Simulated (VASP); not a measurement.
# Sr3Pb (Pm-3m) in VASP: a series of runs, part 3 of 3

VASP 6.6.1.

**6. Single point, PBEsol**

File INCAR:

```
PREC = Accurate
ENCUT = 520
EDIFF = 1E-7
ISMEAR = 0
SIGMA = 0.025
LREAL = False
LASPH = True
NELM = 100
ALGO = Normal
ISIF = 2
LWAVE = False
LCHARG = True
GGA = PS
LELF = True
LVHAR = True
NBANDS = 30
```

File KPOINTS:

```
Automatic mesh
0
Gamma
  3 3 3
  0.5 0.5 0.5
```

File POSCAR:

```
Sr3Pb
1.0
    5.4109010000      0.0000000000      0.0000000000
    0.0000000000      5.4109010000      0.0000000000
    0.0000000000      0.0000000000      5.4109010000
Sr Pb
3 1
Direct
    0.5000000000      0.0000000000      0.5000000000
    0.0000000000      0.5000000000      0.5000000000
    0.5000000000      0.5000000000      0.0000000000
    0.0000000000      0.0000000000      0.0000000000
```

Potentials or basis: VASP PAW PBE potentials, release 64 (Sr_sv, Pb_d).

Command:

```
$ cat potpaw_PBE.64/Sr_sv/POTCAR potpaw_PBE.64/Pb_d/POTCAR > POTCAR
$ mpirun -np 1 vasp_std > vasp.out
```

OUTCAR:

```text
PREC = Accurate
   ENCUT = 520
   EDIFF = 1E-7
   ISMEAR = 0
   LREAL = False
   LASPH = True
   NELM = 100
   ISIF = 2
   GGA = PS

 ion  position               nearest neighbor table
   1  0.500  0.000  0.500-   2 3.83   3 3.83   4 3.83   3 3.83   4 3.83   2 3.83   3 3.83   3 3.83
                             2 3.83   4 3.83   4 3.83   2 3.83
   2  0.000  0.500  0.500-   1 3.83   3 3.83   4 3.83   3 3.83   4 3.83   1 3.83   4 3.83   4 3.83
                             1 3.83   3 3.83   3 3.83   1 3.83
   3  0.500  0.500  0.000-   1 3.83   2 3.83   4 3.83   1 3.83   2 3.83   1 3.83   4 3.83   1 3.83
                             2 3.83   4 3.83   2 3.83   4 3.83
   4  0.000  0.000  0.000-   1 3.83   2 3.83   3 3.83   1 3.83   2 3.83   2 3.83   3 3.83   2 3.83
                             1 3.83   3 3.83   1 3.83   3 3.83

  LATTYP: Found a simple cubic cell.
 ALAT       =     5.4109010000

  Lattice vectors:

 A1 = (   5.4109010000,   0.0000000000,   0.0000000000)
 A2 = (   0.0000000000,   5.4109010000,   0.0000000000)
 A3 = (   0.0000000000,   0.0000000000,   5.4109010000)

Analysis of symmetry for initial positions (statically):
=====================================================================
 Subroutine PRICEL returns:
 Original cell was already a primitive cell.

 Routine SETGRP: Setting up the symmetry group for a
 simple cubic supercell.

 Subroutine GETGRP returns: Found 48 space group operations
[... 9 lines left out ...]

 Routine SETGRP: Setting up the symmetry group for a
 simple cubic supercell.

 Subroutine GETGRP returns: Found 48 space group operations
[... 11 lines left out ...]
                                     Primitive cell

  volume of cell :     158.4195

  direct lattice vectors                    reciprocal lattice vectors
     5.410901000  0.000000000  0.000000000     0.184812104  0.000000000  0.000000000
     0.000000000  5.410901000  0.000000000     0.000000000  0.184812104  0.000000000
     0.000000000  0.000000000  5.410901000     0.000000000  0.000000000  0.184812104

  length of vectors
     5.410901000  5.410901000  5.410901000     0.184812104  0.184812104  0.184812104

  position of ions in fractional coordinates (direct lattice)
     0.500000000  0.000000000  0.500000000
     0.000000000  0.500000000  0.500000000
     0.500000000  0.500000000  0.000000000
     0.000000000  0.000000000  0.000000000

  ion indices of the primitive-cell ions
   primitive index   ion index
                 1           1
                 2           2
                 3           3
                 4           4

----------------------------------------------------------------------------------------

 KPOINTS: Automatic mesh

Automatic generation of k-mesh.
 Grid dimensions read from file:
 generate k-points for:    3    3    3

 Generating k-lattice:

  Cartesian coordinates                     Fractional coordinates (reciprocal lattice)
     0.061604035  0.000000000  0.000000000     0.333333333  0.000000000  0.000000000
     0.000000000  0.061604035  0.000000000     0.000000000  0.333333333  0.000000000
     0.000000000  0.000000000  0.061604035     0.000000000  0.000000000  0.333333333

  Length of vectors
     0.061604035  0.061604035  0.061604035

  Shift w.r.t. Gamma in fractional coordinates (k-lattice)
     0.500000000  0.500000000  0.500000000

 Subroutine IBZKPT returns following result:
 ===========================================

 Found      4 irreducible k-points:

 Following reciprocal coordinates:
            Coordinates               Weight
  0.166667  0.166667  0.166667      8.000000
  0.500000  0.166667  0.166667     12.000000
  0.500000  0.500000  0.166667      6.000000
  0.500000  0.500000  0.500000      1.000000
   k-points           NKPTS =      4   k-points in BZ     NKDIM =      4   number of bands    NBANDS=     30
   number of dos      NEDOS =    301   number of ions     NIONS =      4
   total plane-waves  NPLWV =  64000
   dimension x,y,z NGX =    40 NGY =   40 NGZ =   40
   dimension x,y,z NGXF=    80 NGYF=   80 NGZF=   80
   ions per type =               3   1
   NGX,Y,Z   is equivalent  to a cutoff of  12.29, 12.29, 12.29 a.u.
   NGXF,Y,Z  is equivalent  to a cutoff of  24.58, 24.58, 24.58 a.u.
 SYSTEM =  unknown system
   PREC   = accura    normal or accurate (medium, high low for compatibility)
   ISTART =      0    job   : 0-new  1-cont  2-samecut
   ICHARG =      2    charge: 1-file 2-atom 10-const
   ISPIN  =      1    spin polarized calculation?
   LNONCOLLINEAR =      F non collinear calculations
   LSORBIT =      F    spin-orbit coupling
   LASPH  =      T    aspherical Exc in radial PAW
   ENCUT  =  520.0 eV  38.22 Ry    6.18 a.u.  10.06 10.06 10.06*2*pi/ulx,y,z
   NELM   =    100;   NELMIN=  2; NELMDL= -5     # of ELM steps
   EDIFF  = 0.1E-06   stopping-criterion for ELM
   LREAL  =      F    real-space projection
   EDIFFG = 0.1E-05   stopping-criterion for IOM
   NSW    =      0    number of steps for IOM
   IBRION =     -1    ionic relax: 0-MD 1-quasi-New 2-CG
   NFREE  =      0    steps in history (QN), initial steepest desc. (CG)
   ISIF   =      2    stress and relaxation
   ISYM   =      2    0-nonsym 1-usesym 2-fastsym
   POTIM  = 0.5000    time-step for ionic-motion
   TEBEG  =    0.0;   TEEND  =   0.0 temperature during run
   PSTRESS=    0.0 pullay stress
   NELECT =      44.0000    total number of electrons
   NUPDOWN=      -1.0000    fix difference up-down
   EMIN   =  10.00;   EMAX   =-10.00  energy-range for DOS
   EFERMI =   0.00;   METHOD = LEGACY
   ISMEAR =     0;   SIGMA  =   0.03  broadening in eV -4-tet -1-fermi 0-gaus
   EFERMI_NEDOS =   21; number of points for ismear=-14 and -15
   IALGO  =     38    algorithm
   IMIX   =      4    mixing-type and parameters
     AMIX     =   0.40;   BMIX     =  1.00
     AMIX_MAG =   1.60;   BMIX_MAG =  1.00
  volume/ion in A,a.u.               =      39.60       267.27
  Fermi-wavevector in a.u.,A,eV,Ry     =   1.068127  2.018467 15.522816  1.140895
  Thomas-Fermi vector in A             =   2.203765
   LORBIT       =      0    0 simple, 1 ext, 2 COOP (PROOUT), +10 PAW based schemes
   GGA     = PS    functional components
   LHFCALC =     F    Hartree Fock is set to
   AEXX    =    0.0000 exact exchange contribution
   IVDW    =     0    specifies the selected vdW correction
   LEPSILON=     F    determine dielectric tensor
   LRPA    =     F    only Hartree local field effects (RPA)
 non-spin polarized calculation
 Gauss-broadening in eV      SIGMA  =   0.03
  energy-cutoff  :      520.00
  volume of cell :      158.42
 maximum number of plane-waves:      4288
 NGX is ok and might be reduce to    40
   NGX = 21   NGY = 21   NGZ = 21

 number of electron      44.0000005 magnetization

 Free energy of the ion-electron system (eV)
  ---------------------------------------------------
  ext. energy  EPLUGINS =         0.00000000
  ---------------------------------------------------
  free energy    TOTEN  =       -11.03804223 eV

  energy without entropy =      -11.03411620  energy(sigma->0) =      -11.03607921

 E-fermi :   2.6893     XC(G=0):  -8.6413

 val. band max:        2.6721640691   @ k =   0.5000   0.1667   0.1667
 cond. band min:       3.8184543505   @ k =   0.5000   0.5000   0.1667
 fundamental gap:      1.1462902814
 Fermi energy:         2.6892658278

 k-point     1 :       0.1667    0.1667    0.1667
  band No.  band energies     occupation
      1     -33.0378      2.00000
      2     -32.9925      2.00000
      3     -32.9925      2.00000
      4     -15.2777      2.00000
      5     -15.1854      2.00000
      6     -15.1854      2.00000
[... 22 lines left out ...]
     29       6.5075      0.00000
     30       6.6205      0.00000

 k-point     2 :       0.5000    0.1667    0.1667
  band No.  band energies     occupation
      1     -33.0227      2.00000
      2     -33.0075      2.00000
      3     -32.9924      2.00000
      4     -15.2566      2.00000
      5     -15.1469      2.00000
      6     -15.1188      2.00000
[... 22 lines left out ...]
     29       5.8473      0.00000
     30       6.2246      0.00000

 k-point     3 :       0.5000    0.5000    0.1667
  band No.  band energies     occupation
      1     -33.0074      2.00000
      2     -33.0074      2.00000
      3     -33.0074      2.00000
      4     -15.3095      2.00000
      5     -15.2165      2.00000
      6     -15.1281      2.00000
[... 22 lines left out ...]
     29       5.8755      0.00000
     30       6.2245      0.00000

 k-point     4 :       0.5000    0.5000    0.5000
  band No.  band energies     occupation
      1     -33.0073      2.00000
      2     -33.0073      2.00000
      3     -33.0073      2.00000
      4     -15.4128      2.00000
      5     -15.2116      2.00000
      6     -15.2116      2.00000
[... 22 lines left out ...]
     29       5.6777      0.00000
     30       6.4390      0.00000

------------------------ aborting loop because EDIFF is reached ----------------------------------------

  FORCE on cell =-STRESS in cart. coord.  units (eV):
  Direction    XX          YY          ZZ          XY          YZ          ZX
  --------------------------------------------------------------------------------------
  -------------------------------------------------------------------------------------
  Total       -0.9105153     -0.9105153     -0.9105153     -0.0000000      0.0000000     -0.0000000
  in kB       -9.2085040     -9.2085040     -9.2085040     -0.0000000      0.0000000     -0.0000000
  external PRESSURE =      -9.2085040 kB  Pullay stress =       0.0000000 kB

 VOLUME and BASIS-vectors are now :
 -----------------------------------------------------------------------------
  energy-cutoff  :      520.00
  volume of cell :      158.42
      direct lattice vectors                 reciprocal lattice vectors
     5.410901000  0.000000000  0.000000000     0.184812104  0.000000000  0.000000000
     0.000000000  5.410901000  0.000000000     0.000000000  0.184812104  0.000000000
     0.000000000  0.000000000  5.410901000     0.000000000  0.000000000  0.184812104

 POSITION                                       TOTAL-FORCE (eV/Angst)
 -----------------------------------------------------------------------------------
      2.70545      0.00000      2.70545         0.000000      0.000000      0.000000
      0.00000      2.70545      2.70545         0.000000      0.000000      0.000000
      2.70545      2.70545      0.00000         0.000000      0.000000      0.000000
      0.00000      0.00000      0.00000         0.000000      0.000000      0.000000
 -----------------------------------------------------------------------------------
    total drift:                                0.000000     -0.000000     -0.000000

  FREE ENERGIE OF THE ION-ELECTRON SYSTEM (eV)
  ---------------------------------------------------
  free  energy   TOTEN  =       -11.0380422285 eV

  energy  without entropy=      -11.0341161998  energy(sigma->0) =      -11.03607921
```

OSZICAR:

```text
N       E                     dE             d eps       ncg     rms          rms(c)
DAV:   1     0.391536303435E+03    0.39154E+03   -0.20147E+04   240   0.136E+03
DAV:   2     0.257245392899E+02   -0.36581E+03   -0.35440E+03   246   0.360E+02
DAV:   3    -0.865447581620E+01   -0.34379E+02   -0.33829E+02   376   0.107E+02
DAV:   4    -0.110393270886E+02   -0.23849E+01   -0.23380E+01   346   0.250E+01
DAV:   5    -0.112043715363E+02   -0.16504E+00   -0.16497E+00   408   0.534E+00    0.248E+01
DAV:   6    -0.110800489778E+02    0.12432E+00   -0.17876E-01   320   0.255E+00    0.148E+01
DAV:   7    -0.110364399065E+02    0.43609E-01   -0.26685E-01   328   0.335E+00    0.565E-01
DAV:   8    -0.110378266232E+02   -0.13867E-02   -0.35194E-02   376   0.747E-01    0.266E-01
DAV:   9    -0.110380292725E+02   -0.20265E-03   -0.14405E-03   336   0.263E-01    0.930E-02
DAV:  10    -0.110380408858E+02   -0.11613E-04   -0.92754E-05   352   0.613E-02    0.222E-02
DAV:  11    -0.110380429632E+02   -0.20774E-05   -0.12831E-05   384   0.243E-02    0.104E-02
DAV:  12    -0.110380426925E+02    0.27079E-06   -0.71515E-07   368   0.514E-03    0.475E-03
DAV:  13    -0.110380424490E+02    0.24346E-06   -0.35428E-07   304   0.282E-03    0.127E-03
DAV:  14    -0.110380423050E+02    0.14398E-06   -0.24071E-08   192   0.124E-03    0.594E-04
DAV:  15    -0.110380421948E+02    0.11025E-06   -0.12863E-08   192   0.825E-04    0.239E-04
DAV:  16    -0.110380422285E+02   -0.33777E-07   -0.39381E-09   192   0.626E-04
   1 F= -.11038042E+02 E0= -.11036079E+02  d E =-.392603E-02
```

Run time: 19 s. Hardware: 1 thread of Intel Xeon Platinum 8375C at 2.90GHz (Ice Lake), shared host; peak memory 0.24 GiB.

Results:

- Free energy: -11.0380 eV
- Pressure: -0.9 GPa
- Band gap on the k mesh: none (metal or under the smearing width)

Caveat: the k mesh is coarse (spacing up to 0.39 Å⁻¹), so the values aren't converged; the PAW data sets were made with another functional, which shifts forces and pressure a little. Spin-orbit coupling is left out, which matters for the levels of Pb.

**7. Overview**

| smearing | gap on the mesh (eV) | pressure (GPa) |
| --- | --- | --- |
| gaussian 0.25 eV | none | -0.9 |
| gaussian 0.15 eV | none | -0.9 |
| gaussian 0.1 eV | none | -0.9 |
| gaussian 0.05 eV | none | -0.9 |
| gaussian 0.025 eV | none | -0.9 |

Alike in all rows: task single point; level PBEsol; potentials or basis VASP PAW PBE potentials, release 64 (Sr_sv, Pb_d); no spin polarisation; cell as given; k mesh 3 × 3 × 3, shifted; cutoff (eV) 520; the mesh is coarse, so values aren't converged.

Caveats: all runs use coarse meshes; the PAW data sets were made with another functional, which shifts forces and pressure a little.

Absolute energies hang on the potentials; compare differences alone.
